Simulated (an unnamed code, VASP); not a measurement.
# ZrO2 in two plane-wave programs

One calculation is typed for both programs; each brings its own data sets. How far apart do they land? The cell is taken from a series of runs on this material, whose earlier steps may have relaxed, scaled, displaced or heated it; both programs get it as it stands.

Program: the unnamed code. Level of theory: plane waves, with VASP 6.6.1 beside it; PBE. Results are calculated unless marked as measured.

### Step 1. The structure

It takes space group P4_2/nmc (No. 137, tetragonal). Conventional cell: a = 3.596 Å, b = 3.596 Å, c = 5.177 Å, α = 90.00°, β = 90.00°, γ = 90.00°. Zr has 8 O at 2.08 to 2.37 Å nearest. Nearest to O lie 4 Zr at 2.08 to 2.37 Å. Farther neighbours and most contacts between anions are not listed.

### Step 2. The unnamed code: dielectric response, PBE

The unnamed code runs on its PAW soft_1 files.

The response to a field tests empty states and converges slowly with the mesh.

input.yaml reads:

```yaml
crystal:
  lattice:
    - [3.5961, 0.0, 0.0]
    - [0.0, 3.5961, 0.0]
    - [0.0, 0.0, 5.177]
  atoms:
    - { symbol: Zr, position: [0.0, 0.0, 0.0] }
    - { symbol: Zr, position: [0.5, 0.5, 0.5] }
    - { symbol: O, position: [0.0, 0.5, 0.203] }
    - { symbol: O, position: [0.0, 0.5, 0.703] }
    - { symbol: O, position: [0.5, 0.0, 0.297] }
    - { symbol: O, position: [0.5, 0.0, 0.797] }
kpoints:
  mp_grid: { grid: [6, 6, 4] }
hamiltonian:
  xc: pbe
  pseudopotentials: { kind: paw, paw: { folder: soft_1 } }
scf:
  occupations: { method: fixed }
dielectric: {}
```

On the command line:

```sh
$ dft run input.yaml --threads 3 --pin off --max-ram 92160MiB --backend cuda --events-out ev --progress --plain --runs-dir out --devices 1 --max-vram 13GiB
```

Numbers of over 12 decimals in the logs are rounded to 6 here.

Output:

```text
GPUs: using 1 of 1 available (devices: 1).
Engine: dft, x86_64-unknown-linux-gnu
Pseudopotentials: kind: paw
Pseudopotential: Zr, paw, valence charge 12, recommended cutoff 420 eV (normal), soft_1/Zr.paw
Pseudopotential: O, paw, valence charge 6, recommended cutoff 420 eV (normal), soft_1/O.paw
Functional definition: PBE
  parameter kappa = 0.804
  parameter beta = 0.066725
  exchange = pbe_x(kappa = kappa, mu = beta*pi^2/3)
  correlation = pbe_c(beta = beta)
device memory: the entry about to start is reckoned to put 1.7 GiB on a device that reports 44.4 GiB free (of which the cap on the GPU budget leaves the run 13.0 GiB)
GPU FFT provider: cuFFT
GPU libraries: cuBLAS 13.8.2, cuFFT 12.4.0, cuSOLVER 12.3.4
Crystal: 6 atoms, lattice volume = 66.949 Å³
Basis set: ecut = 420 eV, 1297 PW (Γ), exchange–correlation on 60×60×72 points (8 copies of the dense FFT grid, shifted against one another)
Bands: 30, of which v1, the nominal top of the filled ones, is band 24 counted from 1 (23 counted from 0)
Symmetry: 16 space group operations
k-points: 56 of 144 (irreducible under 2 space group operations, time reversal used)
Non-local potential: Zr, projectors of the file, l = 0: 3, l = 1: 2, l = 2: 2, l = 3: 1
Non-local potential: O, projectors of the file, l = 0: 2, l = 1: 2, l = 2: 1
PAW form: soft (Blöchl's): semilocal exchange-correlation on the pseudo side does not see the compensation charge
PAW one-centre angular grid: Zr, 590 points (default); XC on 64 Gauss nodes
PAW one-centre angular grid: O, 110 points (default); XC on 64 Gauss nodes
Initial density: superposition of atomic densities (chi_scale 0.1, normalization cell, long waves kept (reshape's long-wave potential 0.00 eV rms))
Initial wavefunctions: pseudopotential atomic-orbital guess
GPU buffer pool allocated for 32400 grid points (all kernels)
GPU transforms: local potential and band sums: pruned to the plane-wave sphere, on 25×25×36
Functional: x = pbe(κ = 0.804, μ = 0.219515), c = pbe(β = 0.066725)
SCF iter   1: F=—  HF=-10648.066612 eV  |F-HF|=—  |Δ(HF+E_count)|=         —  Δρ=5.97e-2  dr2=2.22e0  ethr=3.10e-3  ⟨swp⟩=4.0  Hψ=6381  notcnv=0  defer=121
preconditioner: auto → Resta (q_TF=auto, 2.581 Å⁻¹)  ε∞=4.2  [insulator: Δε(μ)=4.253 eV  Ē_g=16.942 eV  n_scr=20 (ndim 8)  ℏωp=30.1 eV  f_vac=0.000  ε∞_Penn≈4.2]
SCF iter   2: F=—  HF=-10647.873213 eV  |F-HF|=—  |Δ(HF+E_count)|=   1.93e-1  Δρ=3.41e-2  dr2=5.39e-1  ethr=3.10e-3  ⟨swp⟩=2.3  Hψ=2895  notcnv=0  defer=162
SCF iter   3: F=—  HF=-10647.878348 eV  |F-HF|=—  |Δ(HF+E_count)|=   5.13e-3  Δρ=1.47e-2  dr2=1.74e-1  ethr=1.12e-3  ⟨swp⟩=2.0  Hψ=2372  notcnv=0  defer=194
SCF iter   4: F=—  HF=-10647.869611 eV  |F-HF|=—  |Δ(HF+E_count)|=   8.74e-3  Δρ=3.24e-3  dr2=6.33e-3  ethr=3.63e-4  ⟨swp⟩=2.0  Hψ=2579  notcnv=0  defer=221
SCF iter   5: F=—  HF=-10647.875594 eV  |F-HF|=—  |Δ(HF+E_count)|=   5.98e-3  Δρ=6.35e-4  dr2=2.49e-4  ethr=1.32e-5  ⟨swp⟩=2.0  Hψ=2346  notcnv=0  defer=224
SCF iter   6: F=—  HF=-10647.875896 eV  |F-HF|=—  |Δ(HF+E_count)|=   3.02e-4  Δρ=1.35e-4  dr2=8.60e-6  ethr=5.18e-7  ⟨swp⟩=2.4  Hψ=2742  notcnv=0  defer=218
SCF iter   7: F=—  HF=-10647.875955 eV  |F-HF|=—  |Δ(HF+E_count)|=   5.85e-5  Δρ=1.57e-5  dr2=8.12e-8  ethr=1.79e-8  ⟨swp⟩=2.1  Hψ=2772  notcnv=0  defer=112
SCF iter   8: F=—  HF=-10647.875955 eV  |F-HF|=—  |Δ(HF+E_count)|=   4.09e-7  Δρ=2.14e-6  dr2=1.36e-9  ethr=1.69e-10  ⟨swp⟩=2.0  Hψ=2897  notcnv=0  defer=112
SCF iter   9: F=-10647.875955 eV  HF=-10647.875955 eV  |F-HF|=2.00e-10  |Δ(HF+E_count)|=   7.99e-9  Δρ=3.93e-7  dr2=5.96e-11  ethr=1.00e-12  ⟨swp⟩=9.3  Hψ=6319  notcnv=0
SCF 1 converged in 9 iterations: F = -10647.875955 eV  dr2 = 5.96e-11
  greatest PAW one-centre occupation: 0.997 electrons in one spin orbital (limit 2), on the Zr atom at site 1 (counted from 0), in its partial waves of l = 0
the response reads at least the filled bands of the reference SCF and the lowest empty band at each k-point, and that SCF's band table does not vouch for those bands. The notice of the band table in this run's record says why
device memory: the entry about to start is reckoned to put 0.1 GiB on a device that reports 44.4 GiB free (of which the cap on the GPU budget leaves the run 13.0 GiB)
device memory: the entry about to start is reckoned to put 1.1 GiB on a device that reports 44.4 GiB free (of which the cap on the GPU budget leaves the run 13.0 GiB)
DFPT response loops at Γ: preconditioner auto → none (the input reference at scf.mixing.eps_inf says where Resta's filter doesn't serve); β = 0.50; Broyden in place of MSR1
── the response to a field inside a basis, on 6×6×4 k-points: an SCF that follows is theirs, and a resumed run solves both again ──
device memory: the entry about to start is reckoned to put 0.2 GiB on a device that reports 45.2 GiB free (of which the cap on the GPU budget leaves the run 13.0 GiB)
GPU FFT provider: cuFFT
GPU libraries: cuBLAS 13.8.2, cuFFT 12.4.0, cuSOLVER 12.3.4
Bands: 25, of which v1, the nominal top of the filled ones, is band 24 counted from 1 (23 counted from 0)
k-points: 12 of 144
Initial density: handed on by an earlier stage of this run
Initial wavefunctions: pseudopotential atomic-orbital guess (no wavefunctions were taken with the density)
GPU buffer pool allocated for 32400 grid points (all kernels)
GPU transforms: band sums: pruned to the plane-wave sphere, on 25×25×36
Eigensolver: Dense (12 Hₖ)
SCF iter   1: F=—  HF=-10647.863649 eV  |F-HF|=—  |Δ(HF+E_count)|=         —  Δρ=3.14e-4  dr2=1.25e-5  ethr=1.00e-1
preconditioner: auto → Resta (q_TF=auto, 2.581 Å⁻¹)  ε∞=4.6  [insulator: Δε(μ)=4.386 eV  Ē_g=15.848 eV  n_scr=20 (ndim 8)  ℏωp=30.1 eV  f_vac=0.019  ε∞_Penn≈4.6]
SCF iter   2: F=—  HF=-10647.863654 eV  |F-HF|=—  |Δ(HF+E_count)|=   4.96e-6  Δρ=1.38e-4  dr2=3.76e-6  ethr=2.59e-8
SCF iter   3: F=—  HF=-10647.863656 eV  |F-HF|=—  |Δ(HF+E_count)|=   1.97e-6  Δρ=6.33e-5  dr2=5.04e-7  ethr=7.83e-9
SCF iter   4: F=-10647.863657 eV  HF=-10647.863657 eV  |F-HF|=2.49e-9  |Δ(HF+E_count)|=   5.34e-7  Δρ=3.91e-6  dr2=8.57e-9  ethr=1.05e-9
SCF 1 converged in 4 iterations: F = -10647.863657 eV  dr2 = 8.57e-9
device memory: the entry about to start is reckoned to put 0.1 GiB on a device that reports 52.7 GiB free (of which the cap on the GPU budget leaves the run 12.9 GiB)
device memory: the entry about to start is reckoned to put 1.3 GiB on a device that reports 52.8 GiB free (of which the cap on the GPU budget leaves the run 12.9 GiB)
DFPT response loops at Γ: mixed as the last ones told, above
SCF converged after 9 iterations
Free energy (F): -10647.875955 eV
Harris-Foulkes:  -10647.875955 eV  (|F-HF|=2.00e-10)
Internal energy: -10647.875955 eV  (E = F + TS)
E sigma→0 (E₀):  -10647.875955 eV
Fermi energy:    11.253656 eV
--- Per-component energies (eV) ---
  E_band       = -138.526731
  E_kinetic    = 1313.153032
  E_local      = -2271.389276  (includes V_loc(G=0)·N_el)
  E_nonlocal   = 353.002223
  E_hartree    = 782.456421
  E_xc         = -600.686818
  E_vxc        = -737.499501  (∫ρ·V_xc dr)
  E_paw        = -6577.544217  (= ΣΔE_a)
  E_vpaw       = -360.709123  (= ΣTr[D̂ρ^β])
  E_aug_tail   = 0.003083  (compensation charges beyond the density's cutoff)
  E_ewald      = -3646.870405
  E_smearing   = -0.000000  (= −TS)
  E_closure    = -0.000000  (closes the sum)
  Σ components = -10647.875955   (vs F -10647.875955, Δ=0.00e0)
--- Band table (eV; the first three rows and the last of 56) ---
  k-point 0: bands = [... 20 lower, 10.7261, 11.1513, 11.1513, 11.1525, 15.2874, 15.8090, 16.3963, 16.5369, ... 2 higher]
  k-point 1: bands = [... 20 lower, 10.4524, 10.4524, 11.1948, 11.1948, 15.4442, 16.0376, 16.3215, 16.4660, ... 2 higher]
  k-point 2: bands = [... 20 lower, 10.7685, 10.7685, 11.2379, 11.2379, 15.8543, 15.8543, 16.4266, 16.4266, ... 2 higher]
  k-point 55: bands = [... 20 lower, 9.8833, 9.8833, 11.2333, 11.2333, 16.4406, 16.4406, 16.8489, 16.8489, ... 2 higher]
--- Dielectric response (ions clamped): 3 representative field directions + reference, inside a basis on a mesh of 144 k-points (Σ response iterations 15) ---
  ε∞ (high-frequency dielectric tensor):
        5.737541     0.000000     0.000000
        0.000000     5.737541     0.000000
        0.000000     0.000000     5.148727
  Born effective charges Z* (e; rows j = field, columns β = displacement):
    site 0:
         5.77393    0.00000   -0.00000
         0.00000    5.77393    0.00000
         0.00000    0.00000    5.00288
    site 1:
         5.77393    0.00000    0.00000
         0.00000    5.77393    0.00000
         0.00000    0.00000    5.00288
    site 2:
        -2.14386    0.00000   -0.00000
        -0.00000   -3.63006   -0.00000
        -0.00000    0.00000   -2.50144
    site 3:
        -3.63006    0.00000   -0.00000
         0.00000   -2.14386    0.00000
        -0.00000    0.00000   -2.50144
    site 4:
        -2.14386    0.00000    0.00000
        -0.00000   -3.63006   -0.00000
         0.00000   -0.00000   -2.50144
    site 5:
        -3.63006    0.00000    0.00000
         0.00000   -2.14386   -0.00000
        -0.00000   -0.00000   -2.50144
  Z* charge neutrality: 5.108e-3 e pre-enforcement
  solved inside a basis spanned on kpoints, on 6×6×4 k-points, its susceptibility summed on 10×10×8: ε∞ is read to err by 1.7e-2, Z* by 2.6e-2 e (field_mesh: kpoints solves on kpoints); Z* is corrected for what the basis lacks
```

Run time: 23 s. Hardware: 1 × NVIDIA H100 80GB HBM3 (shared by up to 6 runs) with 3 threads of AMD EPYC 7R13 (Zen 3), shared host; peak memory 1.4 GiB.

In the SCF lines HF is the Harris–Foulkes energy and dr2 the Hartree energy of the density residual, in eV; the loop may stop once dr2 is under the threshold and the program's other checks hold. Hψ counts applications of the Hamiltonian.

[end of part 1 of 2]

[Lines on the potential files, build, host, timing and source positions are cut from VASP's logs without a mark.]

[Logs are printed without paths, hosts, clocks, repeated set-up lines and the standing remarks that a program may print on its own settings, such as how far it seeks lower states.]

[Hosts, paths, dates, database ids (printed as entryN), source tags and the programs' standing remarks are cut or masked in the printed files.]

[VASP runs that did not converge can be left out without a line of their own.]
